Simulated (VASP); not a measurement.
# ScPd3 (Pm-3m) in VASP: settings compared

One crystal, ScPd3, is run at these levels: LDA, PBEsol+D3(BJ), PBEsol; tasks: single point.

Everything below comes from runs of VASP 6.6.1. Logs are shortened: lines on timing, memory, paths and dates and some standing lists are left out, and cuts for length are marked.

### 1 The structure

Symmetry: Pm-3m, No. 221, cubic system. The conventional cell has a = 3.901 Å, b = 3.901 Å, c = 3.901 Å, α = 90.00°, β = 90.00°, γ = 90.00°. Around Sc (site symmetry m-3m) lie 12 Pd at 2.76 Å. Pd (site symmetry 4/mmm) has 4 Sc at 2.76 Å and 8 Pd at 2.76 Å as nearest neighbours.

### 2 Single point, LDA

File INCAR:

```
SYSTEM = ScPd3
  PREC = Accurate
  ENCUT = 520
  EDIFF = 1E-6
  ISMEAR = 1
  SIGMA = 0.2
  LREAL = .FALSE.
  LASPH = .TRUE.
  NELM = 60
  ALGO = Normal
  ISIF = 2
  LWAVE = .FALSE.
  LCHARG = .FALSE.
  NBANDS = 28
```

File KPOINTS:

```
Automatic mesh
0
Gamma
  7 7 7
  0.5 0.5 0.5
```

File POSCAR:

```
ScPd3
1.0
    3.9012256594      0.0000000000      0.0000000000
    0.0000000000      3.9012256594      0.0000000000
    0.0000000000      0.0000000000      3.9012256594
Sc Pd
1 3
Direct
    0.0000000000      0.0000000000      0.0000000000
    0.0000000000      0.5000000000      0.5000000000
    0.5000000000      0.0000000000      0.5000000000
    0.5000000000      0.5000000000      0.0000000000
```

Potentials or basis: VASP PAW LDA potentials, release 64 (Sc_sv, Pd).

Launch:

```
$ cat potpaw_LDA.64/Sc_sv/POTCAR potpaw_LDA.64/Pd/POTCAR > POTCAR
$ mpirun -np 1 vasp_std > vasp.out
```

OUTCAR:

```text
SYSTEM = ScPd3
   PREC = Accurate
   ENCUT = 520
   EDIFF = 1E-6
   ISMEAR = 1
   LREAL = .FALSE.
   LASPH = .TRUE.
   NELM = 60
   ISIF = 2

 ion  position               nearest neighbor table
   1  0.000  0.000  0.000-   2 2.76   3 2.76   4 2.76   2 2.76   3 2.76   2 2.76   4 2.76   2 2.76
                             3 2.76   4 2.76   3 2.76   4 2.76
   2  0.000  0.500  0.500-   1 2.76   3 2.76   4 2.76   1 2.76   4 2.76   1 2.76   3 2.76   1 2.76
                             3 2.76   4 2.76   4 2.76   3 2.76
   3  0.500  0.000  0.500-   1 2.76   2 2.76   4 2.76   1 2.76   4 2.76   2 2.76   4 2.76   4 2.76
                             1 2.76   2 2.76   1 2.76   2 2.76
   4  0.500  0.500  0.000-   1 2.76   2 2.76   3 2.76   2 2.76   3 2.76   1 2.76   3 2.76   3 2.76
                             1 2.76   2 2.76   2 2.76   1 2.76

  LATTYP: Found a simple cubic cell.
 ALAT       =     3.9012256594

  Lattice vectors:

 A1 = (   3.9012256594,   0.0000000000,   0.0000000000)
 A2 = (   0.0000000000,   3.9012256594,   0.0000000000)
 A3 = (   0.0000000000,   0.0000000000,   3.9012256594)

Analysis of symmetry for initial positions (statically):
=====================================================================
 Subroutine PRICEL returns:
 Original cell was already a primitive cell.

 Routine SETGRP: Setting up the symmetry group for a
 simple cubic supercell.

 Subroutine GETGRP returns: Found 48 space group operations
 (whereof 48 operations were pure point group operations)
 out of a pool of 48 trial point group operations.

The static configuration has the point symmetry O_h .

Analysis of symmetry for dynamics (positions and initial velocities):
=====================================================================
 Subroutine PRICEL returns:
 Original cell was already a primitive cell.

 Routine SETGRP: Setting up the symmetry group for a
 simple cubic supercell.

 Subroutine GETGRP returns: Found 48 space group operations
 (whereof 48 operations were pure point group operations)
 out of a pool of 48 trial point group operations.

The dynamic configuration has the point symmetry O_h .

 Subroutine INISYM returns: Found 48 space group operations
 (whereof 48 operations are pure point group operations),
 and found     1 'primitive' translations

----------------------------------------------------------------------------------------

                                     Primitive cell

  volume of cell :      59.3749

  direct lattice vectors                    reciprocal lattice vectors
     3.901225659  0.000000000  0.000000000     0.256329699  0.000000000  0.000000000
     0.000000000  3.901225659  0.000000000     0.000000000  0.256329699  0.000000000
     0.000000000  0.000000000  3.901225659     0.000000000  0.000000000  0.256329699

  length of vectors
     3.901225659  3.901225659  3.901225659     0.256329699  0.256329699  0.256329699

  position of ions in fractional coordinates (direct lattice)
     0.000000000  0.000000000  0.000000000
     0.000000000  0.500000000  0.500000000
     0.500000000  0.000000000  0.500000000
     0.500000000  0.500000000  0.000000000

  ion indices of the primitive-cell ions
   primitive index   ion index
                 1           1
                 2           2
                 3           3
                 4           4

----------------------------------------------------------------------------------------

 KPOINTS: Automatic mesh

Automatic generation of k-mesh.
 Grid dimensions read from file:
 generate k-points for:    7    7    7

 Generating k-lattice:

  Cartesian coordinates                     Fractional coordinates (reciprocal lattice)
     0.036618528  0.000000000  0.000000000     0.142857143  0.000000000  0.000000000
     0.000000000  0.036618528  0.000000000     0.000000000  0.142857143  0.000000000
     0.000000000  0.000000000  0.036618528     0.000000000  0.000000000  0.142857143

  Length of vectors
     0.036618528  0.036618528  0.036618528

  Shift w.r.t. Gamma in fractional coordinates (k-lattice)
     0.500000000  0.500000000  0.500000000

 Subroutine IBZKPT returns following result:
 ===========================================

 Found     20 irreducible k-points:

 Following reciprocal coordinates:
            Coordinates               Weight
  0.071429  0.071429  0.071429      8.000000
  0.214286  0.071429  0.071429     24.000000
  0.357143  0.071429  0.071429     24.000000
  0.500000  0.071429  0.071429     12.000000
  0.214286  0.214286  0.071429     24.000000
  0.357143  0.214286  0.071429     48.000000
[... 12 lines left out ...]
  0.500000  0.500000  0.357143      6.000000
  0.500000  0.500000  0.500000      1.000000
   k-points           NKPTS =     20   k-points in BZ     NKDIM =     20   number of bands    NBANDS=     28
   number of dos      NEDOS =    301   number of ions     NIONS =      4
   total plane-waves  NPLWV =  27000
   dimension x,y,z NGX =    30 NGY =   30 NGZ =   30
   dimension x,y,z NGXF=    60 NGYF=   60 NGZF=   60
   ions per type =               1   3
   NGX,Y,Z   is equivalent  to a cutoff of  12.78, 12.78, 12.78 a.u.
   NGXF,Y,Z  is equivalent  to a cutoff of  25.57, 25.57, 25.57 a.u.
 SYSTEM =  ScPd3
   PREC   = accura    normal or accurate (medium, high low for compatibility)
   ISTART =      0    job   : 0-new  1-cont  2-samecut
   ICHARG =      2    charge: 1-file 2-atom 10-const
   ISPIN  =      1    spin polarized calculation?
   LNONCOLLINEAR =      F non collinear calculations
   LSORBIT =      F    spin-orbit coupling
   LASPH  =      T    aspherical Exc in radial PAW
   ENCUT  =  520.0 eV  38.22 Ry    6.18 a.u.   7.25  7.25  7.25*2*pi/ulx,y,z
   NELM   =     60;   NELMIN=  2; NELMDL= -5     # of ELM steps
   EDIFF  = 0.1E-05   stopping-criterion for ELM
   LREAL  =      F    real-space projection
   EDIFFG = 0.1E-04   stopping-criterion for IOM
   NSW    =      0    number of steps for IOM
   IBRION =     -1    ionic relax: 0-MD 1-quasi-New 2-CG
   NFREE  =      0    steps in history (QN), initial steepest desc. (CG)
   ISIF   =      2    stress and relaxation
   ISYM   =      2    0-nonsym 1-usesym 2-fastsym
   POTIM  = 0.5000    time-step for ionic-motion
   TEBEG  =    0.0;   TEEND  =   0.0 temperature during run
   PSTRESS=    0.0 pullay stress
   NELECT =      41.0000    total number of electrons
   NUPDOWN=      -1.0000    fix difference up-down
   EMIN   =  10.00;   EMAX   =-10.00  energy-range for DOS
   EFERMI =   0.00;   METHOD = LEGACY
   ISMEAR =     1;   SIGMA  =   0.20  broadening in eV -4-tet -1-fermi 0-gaus
   EFERMI_NEDOS =   21; number of points for ismear=-14 and -15
   IALGO  =     38    algorithm
   IMIX   =      4    mixing-type and parameters
     AMIX     =   0.40;   BMIX     =  1.00
     AMIX_MAG =   1.60;   BMIX_MAG =  1.00
  volume/ion in A,a.u.               =      14.84       100.17
  Fermi-wavevector in a.u.,A,eV,Ry     =   1.446999  2.734433 28.487981  2.093808
  Thomas-Fermi vector in A             =   2.565004
   LORBIT       =      0    0 simple, 1 ext, 2 COOP (PROOUT), +10 PAW based schemes
   GGA     = CA    functional components
   LHFCALC =     F    Hartree Fock is set to
   AEXX    =    0.0000 exact exchange contribution
   IVDW    =     0    specifies the selected vdW correction
   LEPSILON=     F    determine dielectric tensor
   LRPA    =     F    only Hartree local field effects (RPA)
 non-spin polarized calculation
 Methfessel and Paxton  Order N= 1 SIGMA  =   0.20
  energy-cutoff  :      520.00
  volume of cell :       59.37
 maximum number of plane-waves:      1616
 NGX is ok and might be reduce to    30
   NGX = 15   NGY = 15   NGZ = 15

 number of electron      41.0000020 magnetization

 Free energy of the ion-electron system (eV)
  ---------------------------------------------------
  ext. energy  EPLUGINS =         0.00000000
  ---------------------------------------------------
  free energy    TOTEN  =       -29.75076328 eV

  energy without entropy =      -29.74577845  energy(sigma->0) =      -29.74910167

 E-fermi :   9.0198     XC(G=0): -13.2188

 val. band max:        8.9708194610   @ k =   0.5000   0.5000   0.3571
 cond. band min:       9.0344209128   @ k =   0.5000   0.0714   0.0714
 fundamental gap:      0.0636014518
 Fermi energy:         9.0197668468

 k-point     1 :       0.0714    0.0714    0.0714
  band No.  band energies     occupation
      1     -39.3371      2.00000
      2     -18.3420      2.00000
      3     -18.3391      2.00000
      4     -18.3391      2.00000
      5       2.2187      2.00000
      6       3.8064      2.00000
[... 20 lines left out ...]
     27      13.5567      0.00000
     28      13.9721      0.00000

 k-point     2 :       0.2143    0.0714    0.0714
  band No.  band energies     occupation
      1     -39.3357      2.00000
      2     -18.3602      2.00000
      3     -18.3427      2.00000
      4     -18.3413      2.00000
      5       2.6984      2.00000
      6       4.0701      2.00000
[... 20 lines left out ...]
     27      14.8680      0.00000
     28      14.9662      0.00000

 k-point     3 :       0.3571    0.0714    0.0714
  band No.  band energies     occupation
      1     -39.3341      2.00000
      2     -18.3841      2.00000
      3     -18.3458      2.00000
      4     -18.3441      2.00000
      5       3.5172      2.00000
      6       4.4629      2.00000
[... 20 lines left out ...]
     27      16.4226      0.00000
     28      16.4536      0.00000

 k-point     4 :       0.5000    0.0714    0.0714
  band No.  band energies     occupation
      1     -39.3334      2.00000
      2     -18.3948      2.00000
      3     -18.3473      2.00000
      4     -18.3453      2.00000
      5       4.0693      2.00000
      6       4.6574      2.00000
[... 454 lines left out ...]
     27      13.1800      0.00000
     28      13.7256      0.00000

 k-point    19 :       0.5000    0.5000    0.3571
  band No.  band energies     occupation
      1     -39.3316      2.00000
      2     -18.3701      2.00000
      3     -18.3701      2.00000
      4     -18.3642      2.00000
      5       4.0631      2.00000
      6       4.0631      2.00000
[... 20 lines left out ...]
     27      12.7240     -0.00000
     28      13.3492      0.00000

 k-point    20 :       0.5000    0.5000    0.5000
  band No.  band energies     occupation
      1     -39.3316      2.00000
      2     -18.3673      2.00000
      3     -18.3673      2.00000
      4     -18.3673      2.00000
      5       3.9253      2.00000
      6       3.9253      2.00000
[... 20 lines left out ...]
     27      12.8851     -0.00000
     28      12.8851     -0.00000

------------------------ aborting loop because EDIFF is reached ----------------------------------------

  FORCE on cell =-STRESS in cart. coord.  units (eV):
  Direction    XX          YY          ZZ          XY          YZ          ZX
  --------------------------------------------------------------------------------------
  -------------------------------------------------------------------------------------
  Total        0.2293749      0.2293749      0.2293749      0.0000000      0.0000000      0.0000000
  in kB        6.1894678      6.1894678      6.1894678      0.0000000      0.0000000      0.0000000
  external PRESSURE =       6.1894678 kB  Pullay stress =       0.0000000 kB

 VOLUME and BASIS-vectors are now :
 -----------------------------------------------------------------------------
  energy-cutoff  :      520.00
  volume of cell :       59.37
      direct lattice vectors                 reciprocal lattice vectors
     3.901225659  0.000000000  0.000000000     0.256329699  0.000000000  0.000000000
     0.000000000  3.901225659  0.000000000     0.000000000  0.256329699  0.000000000
     0.000000000  0.000000000  3.901225659     0.000000000  0.000000000  0.256329699

 POSITION                                       TOTAL-FORCE (eV/Angst)
 -----------------------------------------------------------------------------------
      0.00000      0.00000      0.00000         0.000000      0.000000      0.000000
      0.00000      1.95061      1.95061         0.000000      0.000000      0.000000
      1.95061      0.00000      1.95061         0.000000      0.000000      0.000000
      1.95061      1.95061      0.00000         0.000000      0.000000      0.000000
 -----------------------------------------------------------------------------------
    total drift:                                0.000000      0.000000     -0.000000

  FREE ENERGIE OF THE ION-ELECTRON SYSTEM (eV)
  ---------------------------------------------------
  free  energy   TOTEN  =       -29.7507632772 eV

  energy  without entropy=      -29.7457784465  energy(sigma->0) =      -29.74910167
```

Run time: 16 s. Hardware: 1 thread of AMD EPYC 9R45 (Zen 5), shared host; peak memory 0.13 GiB.

Results:

```yaml
Free_energy: -29.7508 eV
Pressure: 0.6 GPa
Band_gap_on_the_k_mesh: none (metal or under the smearing width)
```

### 3 Single point, PBEsol+D3(BJ)

This run uses another cell than the first one, of 14.74 Å³/atom, 0.993 times its volume.

File INCAR:

```
PREC = Accurate
ENCUT = 520
EDIFF = 1E-6
ISMEAR = 1
SIGMA = 0.2
LREAL = F
LASPH = T
NELM = 60
ALGO = Normal
ISIF = 2
LWAVE = F
LCHARG = F
GGA = PS
IVDW = 12
NBANDS = 28
```

KPOINTS is that of step 2.

File POSCAR:

```
ScPd3
1.0
    3.8916889528      0.0000000000      0.0000000000
    0.0000000000      3.8916889528      0.0000000000
    0.0000000000      0.0000000000      3.8916889528
Sc Pd
1 3
Direct
    0.0000000000      0.0000000000      0.0000000000
    0.0000000000      0.5000000000      0.5000000000
    0.5000000000      0.0000000000      0.5000000000
    0.5000000000      0.5000000000      0.0000000000
```

Potentials or basis: VASP PAW PBE potentials, release 64 (Sc_sv, Pd).

Launch:

```
$ cat potpaw_PBE.64/Sc_sv/POTCAR potpaw_PBE.64/Pd/POTCAR > POTCAR
$ mpirun -np 1 vasp_std > vasp.out
```

OUTCAR:

```text
PREC = Accurate
   ENCUT = 520
   EDIFF = 1E-6
   ISMEAR = 1
   LREAL = F
   LASPH = T
   NELM = 60
   ISIF = 2
   GGA = PS
   IVDW = 12
 IVDW          = 12

 ion  position               nearest neighbor table
   1  0.000  0.000  0.000-   2 2.75   3 2.75   4 2.75   2 2.75   3 2.75   2 2.75   4 2.75   2 2.75
                             3 2.75   4 2.75   3 2.75   4 2.75
   2  0.000  0.500  0.500-   1 2.75   3 2.75   4 2.75   1 2.75   4 2.75   1 2.75   3 2.75   1 2.75
[... 822 lines left out ...]

  FORCE on cell =-STRESS in cart. coord.  units (eV):
  Direction    XX          YY          ZZ          XY          YZ          ZX
  --------------------------------------------------------------------------------------
  -------------------------------------------------------------------------------------
  Total       0.07222     0.07222     0.07222     0.00000    -0.00000     0.00000
  in kB       1.96324     1.96324     1.96324     0.00000    -0.00000     0.00000
  external pressure =        1.96 kB  Pullay stress =        0.00 kB

 VOLUME and BASIS-vectors are now :
 -----------------------------------------------------------------------------
  energy-cutoff  :      520.00
  volume of cell :       58.94
      direct lattice vectors                 reciprocal lattice vectors
     3.891688953  0.000000000  0.000000000     0.256957843  0.000000000  0.000000000
     0.000000000  3.891688953  0.000000000     0.000000000  0.256957843  0.000000000
     0.000000000  0.000000000  3.891688953     0.000000000  0.000000000  0.256957843

 POSITION                                       TOTAL-FORCE (eV/Angst)
 -----------------------------------------------------------------------------------
      0.00000      0.00000      0.00000         0.000000      0.000000      0.000000
      0.00000      1.94584      1.94584         0.000000      0.000000      0.000000
      1.94584      0.00000      1.94584         0.000000      0.000000      0.000000
      1.94584      1.94584      0.00000         0.000000      0.000000      0.000000
 -----------------------------------------------------------------------------------
    total drift:                                0.000000      0.000000     -0.000000

  FREE ENERGIE OF THE ION-ELECTRON SYSTEM (eV)
  ---------------------------------------------------
  free  energy   TOTEN  =       -30.4010496310 eV

  energy  without entropy=      -30.3962934766  energy(sigma->0) =      -30.39946425
```

OSZICAR:

```text
N       E                     dE             d eps       ncg     rms          rms(c)
DAV:   1     0.379701120696E+03    0.37970E+03   -0.19017E+04  1120   0.154E+03
DAV:   2    -0.106034213895E+01   -0.38076E+03   -0.36909E+03  1120   0.438E+02
DAV:   3    -0.286201228254E+02   -0.27560E+02   -0.25526E+02  1576   0.111E+02
DAV:   4    -0.299192613851E+02   -0.12991E+01   -0.12726E+01  1640   0.260E+01
DAV:   5    -0.299289558418E+02   -0.96945E-02   -0.96871E-02  1348   0.197E+00    0.160E+01
DAV:   6    -0.281534953158E+02    0.17755E+01   -0.39107E+00  1624   0.185E+01    0.607E+00
DAV:   7    -0.279836305985E+02    0.16986E+00   -0.86441E-01  1616   0.114E+01    0.324E+00
DAV:   8    -0.278795595702E+02    0.10407E+00   -0.29090E-01  1696   0.515E+00    0.154E+00
DAV:   9    -0.278682685953E+02    0.11291E-01   -0.12327E-02  1352   0.782E-01    0.259E-01
DAV:  10    -0.278677482825E+02    0.52031E-03   -0.82438E-04  1668   0.365E-01    0.644E-02
DAV:  11    -0.278677524508E+02   -0.41683E-05   -0.63760E-05  1652   0.914E-02    0.135E-02
DAV:  12    -0.278677535221E+02   -0.10713E-05   -0.37114E-06  1072   0.176E-02    0.375E-03
DAV:  13    -0.278677530319E+02    0.49024E-06   -0.28683E-07   584   0.565E-03
   1 F= -.30401050E+02 E0= -.30399464E+02  d E =-.475615E-02
```

stdout:

```text
POSCAR found type information on POSCAR ScPd
 POSCAR found :  2 types and       4 ions
 scaLAPACK will be used
 -----------------------------------------------------------------------------
|                                                                             |
|                                                                             |
|     You enforced a specific xc type in the INCAR file but a different       |
|     I HOPE YOU KNOW WHAT YOU ARE DOING!                                     |
|                                                                             |
 -----------------------------------------------------------------------------

 LDA part: xc-table for (Slater+PW92), standard interpolation
 POSCAR, INCAR and KPOINTS ok, starting setup
 FFT: planning ... GRIDC
 FFT: planning ... GRID_SOFT
 FFT: planning ... GRID
 WAVECAR not read
 entering main loop
```

Run time: 17 s. Hardware: 1 thread of AMD EPYC 9R45 (Zen 5), shared host; peak memory 0.16 GiB.

Results:

```yaml
Free_energy: -30.4010 eV
Pressure: 0.2 GPa
Band_gap_on_the_k_mesh: none (metal or under the smearing width)
Dispersion_energy_per_atom: -0.633 eV
```

Levels at points of the mesh, in eV from the Fermi level:
```
           k point  band 18  band 19  band 20  band 21  band 22  band 23
(0.50, 0.50, 0.50)    -0.17    -0.17     0.80     1.17     1.17     1.17
```

Caveat: the PAW data sets were made with another functional, which shifts forces and pressure a little; pairwise dispersion overbinds metals, which lowers pressure and volume.

(Part 1 of 2 ends here.)
